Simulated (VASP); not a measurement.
# YScO2 (P1) in VASP: reference runs

Aim: a first look at YScO2 with PBE, on the cell as given.

All numbers are computed with VASP 6.6.1; they aren't measurements. Logs are shortened: lines on timing, memory, paths and dates and some standing lists are left out, and cuts for length are marked.

## Step 1: The cell of the first run

The typed cell holds 8 atoms: a = 3.587 Å, b = 6.212 Å, c = 6.472 Å, α = 108.66°, β = 90.00°, γ = 90.00°.

The cell comes from a database or a generator and needn't be the stable form of this composition.

## Step 2: Single point, PBE (a zone-boundary wave of random shape, sigma 0.05 Å)

The input, INCAR:

```
SYSTEM = YScO2
PREC = Accurate ; ENCUT = 520
EDIFF = 1E-7 ; ISMEAR = -1
SIGMA = 0.05 ; LREAL = .FALSE.
LASPH = .TRUE. ; NELM = 80
ALGO = Normal ; ISIF = 2
LWAVE = .FALSE. ; LCHARG = .FALSE.
GGA = PE ; NBANDS = 44
```

The input, KPOINTS:

```
regular mesh
0
G
  8 5 5
  0 0 0
```

The input, POSCAR:

```
YScO2
1.0
   -1.7932739000      3.1060415100      0.0000000000
   -5.3798217000     -3.1060415100      0.0000000000
    1.7932739000      1.0353471700      6.1318140300
Y Sc O
2 2 4
Direct
    0.5011389400      0.0094678600      0.5087826800
    0.9988610600      0.4905321400      0.4912173200
    0.4790412600      0.5055294700      0.0083351200
    0.0209587400      0.9944705300      0.9916648800
    0.4782615000      0.6131883000      0.3385827300
    0.0217385000      0.1067697000      0.3212912700
    0.5018185200      0.3722716000      0.6611876900
    0.9981814800      0.9077704000      0.6789383100
```

Potentials or basis: VASP PAW PBE potentials, release 64 (Y_sv, Sc_sv, O).

On the command line:

```sh
$ cat potpaw_PBE.64/Y_sv/POTCAR potpaw_PBE.64/Sc_sv/POTCAR potpaw_PBE.64/O/POTCAR > POTCAR
$ mpirun -np 1 vasp_std > vasp.out
```

OUTCAR:

```text
SYSTEM = YScO2
   PREC = Accurate
   ENCUT = 520
   EDIFF = 1E-7
   ISMEAR = -1
   LREAL = .FALSE.
   LASPH = .TRUE.
   NELM = 80
   ISIF = 2
   GGA = PE

 ion  position               nearest neighbor table
   1  0.501  0.009  0.509-   7 2.15   8 2.29   6 2.29   8 2.30   5 2.35   6 2.41   2 3.51   2 3.52
                             4 3.60   2 3.65   2 3.66   4 3.67   3 3.69   3 3.72   4 3.74   4 3.81
   2  0.999  0.491  0.491-   5 2.23   6 2.29   7 2.33   7 2.35   5 2.35   8 2.49   1 3.51   1 3.52
                             3 3.60   1 3.65   1 3.66   3 3.67   4 3.69   4 3.72   3 3.74   3 3.81
   3  0.479  0.506  0.008-   5 2.03   7 2.13   2 3.60   2 3.67   1 3.69   1 3.72   2 3.74   2 3.81

   4  0.021  0.994  0.992-   8 1.92   6 2.02   1 3.60   1 3.67   2 3.69   2 3.72   1 3.74   1 3.81

   5  0.478  0.613  0.339-   3 2.03   2 2.23   2 2.35   1 2.35
   6  0.022  0.107  0.321-   4 2.02   2 2.29   1 2.29   1 2.41
   7  0.502  0.372  0.661-   3 2.13   1 2.15   2 2.33   2 2.35
   8  0.998  0.908  0.679-   4 1.92   1 2.29   1 2.30   2 2.49

  LATTYP: Found a simple monoclinic cell.
 ALAT       =     6.2120830150
 B/A-ratio  =     0.5773502695
 C/A-ratio  =     1.0418422231
 COS(beta)  =    -0.3199460781

  Lattice vectors:

 A1 = (  -5.3798217000,  -3.1060415100,   0.0000000000)
 A2 = (   1.7932739000,  -3.1060415100,   0.0000000000)
 A3 = (   1.7932739000,   1.0353471700,   6.1318140300)

Analysis of symmetry for initial positions (statically):
=====================================================================
 Subroutine PRICEL returns:
 Original cell was already a primitive cell.

 Routine SETGRP: Setting up the symmetry group for a
 simple monoclinic supercell.

 Subroutine GETGRP returns: Found  1 space group operations
 (whereof  1 operations were pure point group operations)
 out of a pool of  4 trial point group operations.

The static configuration has the point symmetry C_1 .

Analysis of symmetry for dynamics (positions and initial velocities):
=====================================================================
 Subroutine PRICEL returns:
 Original cell was already a primitive cell.

 Routine SETGRP: Setting up the symmetry group for a
 simple monoclinic supercell.

 Subroutine GETGRP returns: Found  1 space group operations
 (whereof  1 operations were pure point group operations)
 out of a pool of  4 trial point group operations.

The dynamic configuration has the point symmetry C_1 .

 Subroutine INISYM returns: Found  1 space group operations
 (whereof  1 operations are pure point group operations),
 and found     1 'primitive' translations

----------------------------------------------------------------------------------------

                                     Primitive cell

  volume of cell :     136.6164

  direct lattice vectors                    reciprocal lattice vectors
    -1.793273900  3.106041510  0.000000000    -0.139409825  0.241464899 -0.000000000
    -5.379821700 -3.106041510  0.000000000    -0.139409825 -0.080488300  0.054361292
     1.793273900  1.035347170  6.131814030     0.000000000  0.000000000  0.163083876

  length of vectors
     3.586547803  6.212083015  6.472010379     0.278819649  0.169907668  0.163083876

  position of ions in fractional coordinates (direct lattice)
     0.501138940  0.009467860  0.508782680
     0.998861060  0.490532140  0.491217320
     0.479041260  0.505529470  0.008335120
     0.020958740  0.994470530  0.991664880
     0.478261500  0.613188300  0.338582730
     0.021738500  0.106769700  0.321291270
     0.501818520  0.372271600  0.661187690
     0.998181480  0.907770400  0.678938310

  ion indices of the primitive-cell ions
   primitive index   ion index
                 1           1
                 2           2
                 3           3
                 4           4
                 5           5
                 6           6
                 7           7
                 8           8

----------------------------------------------------------------------------------------

 KPOINTS: regular mesh

Automatic generation of k-mesh.
 Grid dimensions read from file:
 generate k-points for:    8    5    5

 Generating k-lattice:

  Cartesian coordinates                     Fractional coordinates (reciprocal lattice)
    -0.017426228  0.030183112 -0.000000000     0.125000000  0.000000000 -0.000000000
    -0.027881965 -0.016097660  0.010872258     0.000000000  0.200000000 -0.000000000
     0.000000000  0.000000000  0.032616775     0.000000000  0.000000000  0.200000000

  Length of vectors
     0.034852456  0.033981534  0.032616775

  Shift w.r.t. Gamma in fractional coordinates (k-lattice)
     0.000000000  0.000000000  0.000000000

 Subroutine IBZKPT returns following result:
 ===========================================

 Found    101 irreducible k-points:

 Following reciprocal coordinates:
            Coordinates               Weight
  0.000000  0.000000  0.000000      1.000000
  0.125000  0.000000 -0.000000      2.000000
  0.250000  0.000000 -0.000000      2.000000
  0.375000 -0.000000  0.000000      2.000000
  0.500000  0.000000 -0.000000      1.000000
  0.000000  0.200000  0.000000      2.000000
[... 16 lines left out ...]
  0.125000  0.000000  0.200000      2.000000
  0.125000  0.000000 -0.200000      2.000000
 [... further k-points ...]
   k-points           NKPTS =    101   k-points in BZ     NKDIM =    101   number of bands    NBANDS=     44
   number of dos      NEDOS =    301   number of ions     NIONS =      8
   total plane-waves  NPLWV =  64512
   dimension x,y,z NGX =    28 NGY =   48 NGZ =   48
   dimension x,y,z NGXF=    56 NGYF=   96 NGZF=   96
   ions per type =               2   2   4
   NGX,Y,Z   is equivalent  to a cutoff of  12.98, 12.85, 12.33 a.u.
   NGXF,Y,Z  is equivalent  to a cutoff of  25.96, 25.69, 24.66 a.u.
 SYSTEM =  YScO2
   PREC   = accura    normal or accurate (medium, high low for compatibility)
   ISTART =      0    job   : 0-new  1-cont  2-samecut
   ICHARG =      2    charge: 1-file 2-atom 10-const
   ISPIN  =      1    spin polarized calculation?
   LNONCOLLINEAR =      F non collinear calculations
   LSORBIT =      F    spin-orbit coupling
   LASPH  =      T    aspherical Exc in radial PAW
   ENCUT  =  520.0 eV  38.22 Ry    6.18 a.u.   6.67 11.55 12.03*2*pi/ulx,y,z
   NELM   =     80;   NELMIN=  2; NELMDL= -5     # of ELM steps
   EDIFF  = 0.1E-06   stopping-criterion for ELM
   LREAL  =      F    real-space projection
   EDIFFG = 0.1E-05   stopping-criterion for IOM
   NSW    =      0    number of steps for IOM
   IBRION =     -1    ionic relax: 0-MD 1-quasi-New 2-CG
   NFREE  =      0    steps in history (QN), initial steepest desc. (CG)
   ISIF   =      2    stress and relaxation
   ISYM   =      2    0-nonsym 1-usesym 2-fastsym
   POTIM  = 0.5000    time-step for ionic-motion
   TEBEG  =    0.0;   TEEND  =   0.0 temperature during run
   PSTRESS=    0.0 pullay stress
   NELECT =      68.0000    total number of electrons
   NUPDOWN=      -1.0000    fix difference up-down
   EMIN   =  10.00;   EMAX   =-10.00  energy-range for DOS
   EFERMI =   0.00;   METHOD = LEGACY
   ISMEAR =    -1;   SIGMA  =   0.05  broadening in eV -4-tet -1-fermi 0-gaus
   EFERMI_NEDOS =   21; number of points for ismear=-14 and -15
   IALGO  =     38    algorithm
   IMIX   =      4    mixing-type and parameters
     AMIX     =   0.40;   BMIX     =  1.00
     AMIX_MAG =   1.60;   BMIX_MAG =  1.00
  volume/ion in A,a.u.               =      17.08       115.24
  Fermi-wavevector in a.u.,A,eV,Ry     =   1.297409  2.451747 22.902275  1.683270
  Thomas-Fermi vector in A             =   2.428803
   LORBIT       =      0    0 simple, 1 ext, 2 COOP (PROOUT), +10 PAW based schemes
   GGA     = PE    functional components
   LHFCALC =     F    Hartree Fock is set to
   AEXX    =    0.0000 exact exchange contribution
   IVDW    =     0    specifies the selected vdW correction
   LEPSILON=     F    determine dielectric tensor
   LRPA    =     F    only Hartree local field effects (RPA)
 non-spin polarized calculation
  energy-cutoff  :      520.00
  volume of cell :      136.62
 maximum number of plane-waves:      3698
 NGX is ok and might be reduce to    28
   NGX = 13   NGY = 23   NGZ = 25

 number of electron      68.0000003 magnetization

 Free energy of the ion-electron system (eV)
  ---------------------------------------------------
  ext. energy  EPLUGINS =         0.00000000
  ---------------------------------------------------
  free energy    TOTEN  =       -68.49212153 eV

  energy without entropy =      -68.47729677  energy(sigma->0) =      -68.48470915

 E-fermi :   4.3560     XC(G=0):  -9.9867

 val. band max:        4.3350059624   @ k =   0.3750  -0.0000   0.2000
 cond. band min:       4.3797552244   @ k =   0.2500  -0.2000   0.4000
 fundamental gap:      0.0447492620
 Fermi energy:         4.3560055346

 k-point     1 :       0.0000    0.0000    0.0000
  band No.  band energies     occupation
      1     -45.7596      2.00000
      2     -45.4991      2.00000
      3     -38.7578      2.00000
      4     -38.4669      2.00000
      5     -24.4543      2.00000
      6     -24.4425      2.00000
[... 36 lines left out ...]
     43       7.0285      0.00000
     44       7.6692      0.00000

 k-point     2 :       0.1250    0.0000   -0.0000
  band No.  band energies     occupation
      1     -45.7587      2.00000
      2     -45.4983      2.00000
      3     -38.7530      2.00000
      4     -38.4630      2.00000
      5     -24.4524      2.00000
      6     -24.4397      2.00000
[... 36 lines left out ...]
     43       7.2496      0.00000
     44       7.5315      0.00000

 k-point     3 :       0.2500    0.0000   -0.0000
  band No.  band energies     occupation
      1     -45.7567      2.00000
      2     -45.4963      2.00000
      3     -38.7414      2.00000
      4     -38.4536      2.00000
      5     -24.4479      2.00000
      6     -24.4326      2.00000
[... 976 lines left out ...]
     43       7.0233      0.00000
     44       7.4291      0.00000

 k-point    24 :       0.1250    0.0000   -0.2000
  band No.  band energies     occupation
      1     -45.7587      2.00000
      2     -45.4983      2.00000
      3     -38.7530      2.00000
      4     -38.4630      2.00000
      5     -24.4508      2.00000
      6     -24.4394      2.00000
[... 36 lines left out ...]
     43       7.0316      0.00000
     44       7.3905      0.00000

 [... further k-points ...]
[... 5 lines left out ...]
  --------------------------------------------------------------------------------------
  -------------------------------------------------------------------------------------
  Total        0.2498357     -0.5504968      0.6434787      0.3682835      0.0096789     -0.1792795
  in kB        2.9299632     -6.4559856      7.5464358      4.3190673      0.1135095     -2.1025112
  external PRESSURE =       1.3401378 kB  Pullay stress =       0.0000000 kB

 VOLUME and BASIS-vectors are now :
 -----------------------------------------------------------------------------
  energy-cutoff  :      520.00
  volume of cell :      136.62
      direct lattice vectors                 reciprocal lattice vectors
    -1.793273900  3.106041510  0.000000000    -0.139409825  0.241464899 -0.000000000
    -5.379821700 -3.106041510  0.000000000    -0.139409825 -0.080488300  0.054361292
     1.793273900  1.035347170  6.131814030     0.000000000  0.000000000  0.163083876

 POSITION                                       TOTAL-FORCE (eV/Angst)
 -----------------------------------------------------------------------------------
     -0.03723      2.05392      3.11976         0.537456      0.429711     -0.572548
     -3.54932      2.08747      3.01205        -0.006253     -0.248902      0.316594
     -3.56376     -0.07364      0.05111        -0.101831      0.257140     -0.599984
     -3.60933     -1.99705      6.08070         0.166674     -0.144998      1.087952
     -3.54933     -0.06854      2.07613        -0.209857      0.358000     -0.356366
     -0.03722      0.06854      1.97010         0.126287     -0.313416      0.479283
     -1.71696      1.08694      4.05428        -0.760129     -0.588854      0.933404
     -5.45613      0.98376      4.16312         0.247654      0.251318     -1.288334
 -----------------------------------------------------------------------------------
    total drift:                               -0.000085      0.000307      0.000318

  FREE ENERGIE OF THE ION-ELECTRON SYSTEM (eV)
  ---------------------------------------------------
  free  energy   TOTEN  =       -68.4921215270 eV

  energy  without entropy=      -68.4772967652  energy(sigma->0) =      -68.48470915
```

Run time: 26 min. Hardware: 1 thread of Intel Xeon Platinum 8375C at 2.90GHz (Ice Lake), shared host; peak memory 0.64 GiB.

Results:

```
Free energy            : -68.4921 eV
Pressure               : 0.1 GPa
Largest force          : 1.340 eV/Å
Band gap on the k mesh : none (metal or under the smearing width)
```

Forces on the atoms (eV/Å):
```
Y    0.537  0.430 -0.573
Y   -0.006 -0.249  0.317
Sc  -0.102  0.257 -0.600
Sc   0.167 -0.145  1.088
O   -0.210  0.358 -0.356
O    0.126 -0.313  0.479
O   -0.760 -0.589  0.933
O    0.248  0.251 -1.288
```

Stress tensor (GPa, compression positive):
```
 0.29  0.43 -0.21
 0.43 -0.65  0.01
-0.21  0.01  0.75
```

Caveat: forces of over 1 eV/Å show positions far from the minimum, so gaps and moduli don't describe the material at rest.
